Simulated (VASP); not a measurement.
# Li16S7 (a cell with a defect) in VASP: electric field gradients with PBE

Aim: the electric field gradients of Li16S7 (a cell with a defect) with PBE.

Program: VASP 6.6.1. These are calculated values, not measurements. Logs are shortened: lines on timing, memory, paths and dates and some standing lists are left out, and cuts for length are marked.

## Step 1: The cell of the first run

The cell holds a defect, 23 atoms: a = 8.069 Å, b = 8.069 Å, c = 8.069 Å, α = 60.00°, β = 60.00°, γ = 60.00°.

## Step 2: Electric field gradients, PBE, collinear spin

File INCAR:

```
SYSTEM = Li16S7
  PREC = Accurate
  ENCUT = 520
  EDIFF = 1E-8
  ISMEAR = -1
  SIGMA = 0.01
  LREAL = Auto
  LASPH = .TRUE.
  NELM = 150
  ALGO = Normal
  ISIF = 2
  LWAVE = .FALSE.
  LCHARG = .FALSE.
  ISPIN = 2
  MAGMOM = 0.02 0 0.02 0 0.02 0 0 0.02 0.02 0 0 0.02 0 0.02 0 0.02 0 0 0 0.01 0 0.01 0.01
  LORBIT = 11
  NUPDOWN = 1.0
  GGA = PE
  LEFG = .TRUE.
  NELECT = 89.0
  NBANDS = 66
```

File KPOINTS:

```
Automatic mesh
0
Gamma
  1 1 1
  0.25 0.25 0.25
```

File POSCAR:

```
Li16S7
1.0
    0.0000000000      5.7053755859      5.7053755859
    5.7053755859      0.0000000000      5.7053755859
    5.7053755859      5.7053755859      0.0000000000
Li S
16 7
Direct
    0.3635417214      0.3645630503      0.3636955774
    0.1218468353      0.1230046459      0.1214625414
    0.3638797776      0.3643673825      0.9085559708
    0.1222254093      0.1223070536      0.6338501222
    0.3635116860      0.9097445882      0.3632170116
    0.1219545536      0.6342547109      0.1218743284
    0.3662262241      0.8782557525      0.8780006406
    0.0909148475      0.6369937021      0.6365369289
    0.9087030032      0.3643272312      0.3637652670
    0.6340770339      0.1223994036      0.1220573027
    0.8777758888      0.3665541992      0.8777378486
    0.6361056395      0.0918423774      0.6357882214
    0.8784730452      0.8782826400      0.3657590490
    0.6362629900      0.6367984544      0.0912592795
    0.8776108358      0.8789976918      0.8776894969
    0.6361396719      0.6371150057      0.6359898231
    0.0001077150      0.0003721839     -0.0001625751
   -0.0001419423      0.0007214305      0.4996920459
   -0.0000750475      0.5006691444      0.0000947221
   -0.0000447040      0.5005245853      0.5001964922
    0.4999941139      0.0007056202     -0.0005380742
    0.4999812621      0.0005998356      0.4995389974
    0.5000554655      0.5004824294     -0.0000083353
```

Potentials or basis: VASP PAW PBE potentials, release 64 (Li_sv, S).

Run with:

```
$ cat potpaw_PBE.64/Li_sv/POTCAR potpaw_PBE.64/S/POTCAR > POTCAR
$ mpirun -np 1 vasp_std > vasp.out
```

OUTCAR:

```text
SYSTEM = Li16S7
   PREC = Accurate
   ENCUT = 520
   EDIFF = 1E-8
   ISMEAR = -1
   LREAL = Auto
   LASPH = .TRUE.
   NELM = 150
   ISIF = 2
   ISPIN = 2
   LORBIT = 11
   NUPDOWN = 1.0
   GGA = PE
   NELECT = 89.0

 ion  position               nearest neighbor table
   1  0.364  0.365  0.364-  20 2.40  23 2.41  22 2.41
   2  0.122  0.123  0.121-  17 2.41  19 2.49  21 2.49  18 2.49
   3  0.364  0.364  0.909-  21 2.41  23 2.41  19 2.41
   4  0.122  0.122  0.634-  17 2.41  22 2.49  18 2.49  20 2.49
   5  0.364  0.910  0.363-  18 2.41  22 2.41  21 2.41
   6  0.122  0.634  0.122-  17 2.41  19 2.49  23 2.49  20 2.49
   7  0.366  0.878  0.878-  17 2.41  21 2.49  23 2.49  22 2.49
   8  0.091  0.637  0.637-  19 2.40  18 2.41  20 2.41
   9  0.909  0.364  0.364-  18 2.40  19 2.41  20 2.41
  10  0.634  0.122  0.122-  17 2.41  22 2.49  23 2.49  21 2.49
  11  0.878  0.367  0.878-  17 2.41  20 2.49  23 2.49  19 2.49
  12  0.636  0.092  0.636-  22 2.40  21 2.41  18 2.41
  13  0.878  0.878  0.366-  17 2.41  18 2.49  20 2.49  22 2.49
  14  0.636  0.637  0.091-  19 2.40  23 2.41  21 2.41
  15  0.878  0.879  0.878-  17 2.41  21 2.49  18 2.49  19 2.49
  16  0.636  0.637  0.636-  22 2.40  20 2.41  23 2.41
  17  0.000  0.000  1.000-  13 2.41   4 2.41   2 2.41  15 2.41  10 2.41   6 2.41   7 2.41  11 2.41
[... 9 lines left out ...]
  22  0.500  0.001  0.500-  16 2.40  12 2.40   5 2.41   1 2.41  10 2.49   4 2.49   7 2.49  13 2.49

  23  0.500  0.500  1.000-   1 2.41   3 2.41  14 2.41  16 2.41  11 2.49   7 2.49  10 2.49   6 2.49

  LATTYP: Found a face centered cubic cell.
 ALAT       =    11.4107511718

  Lattice vectors:

 A1 = (   0.0000000000,   5.7053755859,   5.7053755859)
 A2 = (   5.7053755859,   0.0000000000,   5.7053755859)
 A3 = (   5.7053755859,   5.7053755859,   0.0000000000)

Analysis of symmetry for initial positions (statically):
=====================================================================
 Subroutine PRICEL returns:
 Original cell was already a primitive cell.

 Routine SETGRP: Setting up the symmetry group for a
 face centered cubic supercell.

 Subroutine GETGRP returns: Found  1 space group operations
 (whereof  1 operations were pure point group operations)
 out of a pool of 48 trial point group operations.

The static configuration has the point symmetry C_1 .

Analysis of symmetry for dynamics (positions and initial velocities):
[... 696 lines left out ...]
     5.705375586  5.705375586  0.000000000     0.087636649  0.087636649 -0.087636649

 POSITION                                       TOTAL-FORCE (eV/Angst)
 -----------------------------------------------------------------------------------
      4.15499      4.14916      4.15411         0.030539      0.035185      0.032740
      1.39478      1.38817      1.39697         0.006935      0.009911      0.005040
      7.26251      7.25972      4.15492        -0.033687     -0.034502      0.031669
      4.31416      4.31369      1.39515        -0.005806     -0.008913      0.008170
      7.26272      4.14626      7.26441        -0.035462      0.033984     -0.034128
      4.31400      1.39114      4.31446        -0.003938      0.007297     -0.003554
[... 15 lines left out ...]
      2.85348      5.70264      2.85600         0.003059      0.004394     -0.001491
      8.56077      8.55833      5.70844        -0.001674     -0.003214      0.000497
 -----------------------------------------------------------------------------------
    total drift:                               -0.005290      0.001231     -0.008154

  FREE ENERGIE OF THE ION-ELECTRON SYSTEM (eV)
  ---------------------------------------------------
  free  energy   TOTEN  =       -89.2435358038 eV

  energy  without entropy=      -89.2435358038  energy(sigma->0) =      -89.24353580

 Electric field gradients (V/A^2)
---------------------------------------------------------------------
 ion       V_xx      V_yy      V_zz      V_xy      V_xz      V_yz
---------------------------------------------------------------------
   1      -0.005     0.006    -0.000     0.626     0.626     0.624
   2      -0.005     0.005     0.000    -0.027    -0.041    -0.029
   3      -0.001     0.003    -0.003     0.622    -0.621    -0.619
   4       0.000     0.003    -0.003    -0.033     0.042     0.035
   5       0.003    -0.004     0.001    -0.621     0.623    -0.622
   6       0.004    -0.006     0.002     0.033    -0.041     0.030
[... 15 lines left out ...]
  22      -0.264     0.526    -0.262    -0.027     9.645     0.005
  23      -0.243    -0.263     0.506     9.735    -0.032    -0.027
---------------------------------------------------------------------

 Electric field gradients after diagonalization (V/A^2)
 (convention: |V_zz| > |V_xx| > |V_yy|)
----------------------------------------------------------------------
 ion       V_xx      V_yy      V_zz     asymmetry (V_yy - V_xx)/ V_zz
----------------------------------------------------------------------
   1      -0.630    -0.621     1.251       0.007
   2       0.039     0.027    -0.066       0.184
   3      -0.623    -0.618     1.241       0.004
   4       0.041     0.033    -0.074       0.103
   5      -0.624    -0.621     1.244       0.002
   6       0.044     0.025    -0.069       0.277
[... 15 lines left out ...]
  22       9.382     0.526    -9.908       0.894
  23       9.483     0.506    -9.988       0.899
----------------------------------------------------------------------

           NMR quadrupolar parameters

 Cq : quadrupolar parameter    Cq=e*Q*V_zz/h
 eta: asymmetry parameters     (V_yy - V_xx)/ V_zz
 Q  : nuclear electric quadrupole moment in mb (millibarn)
----------------------------------------------------------------------
 ion       Cq(MHz)       eta       Q (mb)
----------------------------------------------------------------------
   1       0.003       0.007       1.000
   2      -0.000       0.184       1.000
   3       0.003       0.004       1.000
   4      -0.000       0.103       1.000
   5       0.003       0.002       1.000
   6      -0.000       0.277       1.000
[... 15 lines left out ...]
  22      -0.024       0.894       1.000
  23      -0.024       0.899       1.000
----------------------------------------------------------------------

 total charge

# of ion       s       p       d       tot
------------------------------------------
    1        2.020   0.055   0.000   2.075
    2        2.018   0.056   0.000   2.075
    3        2.020   0.055   0.000   2.075
    4        2.018   0.056   0.000   2.075
    5        2.020   0.055   0.000   2.075
    6        2.018   0.056   0.000   2.075
[... 15 lines left out ...]
   22        1.294   2.504   0.000   3.798
   23        1.294   2.504   0.000   3.797
--------------------------------------------------
tot         41.359  18.447   0.000  59.806

 magnetization (x)

# of ion       s       p       d       tot
------------------------------------------
    1        0.002   0.005   0.000   0.007
    2       -0.000   0.000   0.000   0.000
    3        0.002   0.005   0.000   0.007
    4       -0.000   0.000   0.000   0.000
    5        0.002   0.005   0.000   0.007
    6       -0.000   0.000   0.000   0.000
[... 15 lines left out ...]
   22        0.001  -0.001   0.000  -0.000
   23        0.001  -0.001   0.000  -0.000
--------------------------------------------------
tot          0.026   0.036   0.000   0.062
```

stdout:

```text
POSCAR found type information on POSCAR LiS
 POSCAR found :  2 types and      23 ions
 scaLAPACK will be used
 LDA part: xc-table for (Slater+PW92), standard interpolation
 POSCAR, INCAR and KPOINTS ok, starting setup
 FFT: planning ... GRIDC
 FFT: planning ... GRID_SOFT
 FFT: planning ... GRID
 WAVECAR not read
 entering main loop
 the old and the new charge density differ
 old charge density:    90.00000 new   89.00000
    0.108E+01
ion   1
     0.0000222    -0.3892350    -0.3866023     0.0005271    -0.3931793     0.0024085
     0.0000306    -0.3892350    -0.3866023     0.0005271    -0.3931793     0.0024085
     0.0000422    -0.3892350    -0.3866023     0.0005271    -0.3931793     0.0024085
     0.0000581    -0.3892350    -0.3866023     0.0005271    -0.3931793     0.0024085

     0.0000222    -0.4371330    -0.4341763     0.0005920    -0.4415626     0.0027049
     0.0000306    -0.4371330    -0.4341763     0.0005920    -0.4415626     0.0027049
     0.0000422    -0.4371330    -0.4341763     0.0005920    -0.4415626     0.0027049
     0.0000581    -0.4371329    -0.4341763     0.0005920    -0.4415626     0.0027049
[... 100 lines left out ...]
ion  11
     0.0000222    -0.1125214    -0.1146362    -0.0001874     0.0991706    -0.0002981
     0.0000306    -0.1125214    -0.1146362    -0.0001874     0.0991706    -0.0002981
     0.0000422    -0.1125214    -0.1146362    -0.0001874     0.0991706    -0.0002981
     0.0000581    -0.1125214    -0.1146362    -0.0001874     0.0991706    -0.0002981

     0.0000222    -0.1263679    -0.1287429    -0.0002104     0.1113742    -0.0003348
     0.0000306    -0.1263679    -0.1287429    -0.0002104     0.1113742    -0.0003348
     0.0000422    -0.1263679    -0.1287429    -0.0002104     0.1113742    -0.0003348
     0.0000581    -0.1263679    -0.1287429    -0.000210
```

It took 12 min on 1 thread of Intel Xeon Platinum 8259CL at 2.50GHz (Skylake/Cascade Lake), shared host; peak memory 0.68 GiB.

Results:

```yaml
Free_energy: -89.2435 eV
Largest_force: 0.060 eV/Å
Net_moment: 1.00 μB per cell
Largest_electric_field_gradient_by_atom: Li +1.3, -0.1, +1.2 (each value once); S +0.1, -9.9, -10.0 (each value once) V/Å²
Valence_electrons_inside_the_program's_atomic_spheres: Li 2.08; S 3.82, 3.80 (each value once)
```

Forces in eV/Å, atoms in the order of the input:
```
Li   0.031  0.035  0.033
Li   0.007  0.010  0.005
Li  -0.034 -0.035  0.032
Li  -0.006 -0.009  0.008
Li  -0.035  0.034 -0.034
Li  -0.004  0.007 -0.004
Li  -0.005  0.003  0.007
Li  -0.036  0.033  0.035
Li   0.034 -0.033 -0.033
Li   0.007 -0.011 -0.006
Li   0.009 -0.004  0.009
Li   0.034 -0.032  0.035
Li   0.011  0.005 -0.009
Li   0.032  0.033 -0.033
Li  -0.009 -0.004 -0.006
Li  -0.035 -0.031 -0.035
S    0.000 -0.002  0.000
S    0.000  0.003  0.000
S   -0.005 -0.004 -0.002
S   -0.004 -0.004  0.000
S    0.005  0.003 -0.001
S    0.003  0.004 -0.001
S   -0.002 -0.003  0.000
```

Electric field gradients, principal values (V/Å²):
```tsv
atom	least	middle	greatest (by size)
1 Li	-0.621	-0.630	1.251
2 Li	0.027	0.039	-0.066
3 Li	-0.618	-0.623	1.241
4 Li	0.033	0.041	-0.074
5 Li	-0.621	-0.624	1.244
6 Li	0.025	0.044	-0.069
7 Li	0.029	0.042	-0.071
8 Li	-0.619	-0.624	1.243
9 Li	-0.620	-0.623	1.242
10 Li	0.030	0.044	-0.074
11 Li	0.025	0.048	-0.073
12 Li	-0.620	-0.623	1.243
13 Li	0.030	0.045	-0.075
14 Li	-0.618	-0.622	1.240
15 Li	0.027	0.037	-0.065
16 Li	-0.621	-0.630	1.251
17 S	-0.004	-0.068	0.071
18 S	0.545	9.356	-9.901
19 S	0.526	9.419	-9.945
20 S	0.530	9.425	-9.955
21 S	0.519	9.425	-9.944
22 S	0.526	9.382	-9.908
23 S	0.506	9.483	-9.988
```

Caveat: the k points lie up to 0.48 Å⁻¹ apart; the cell carries a net charge on a neutralising background, which shifts energy and pressure; without QUAD_EFG the Cq values of the log hold for a quadrupole moment of 1 mb, not for the nuclei; the total moment is fixed, so each spin has its own Fermi level and the state may be an excited one.
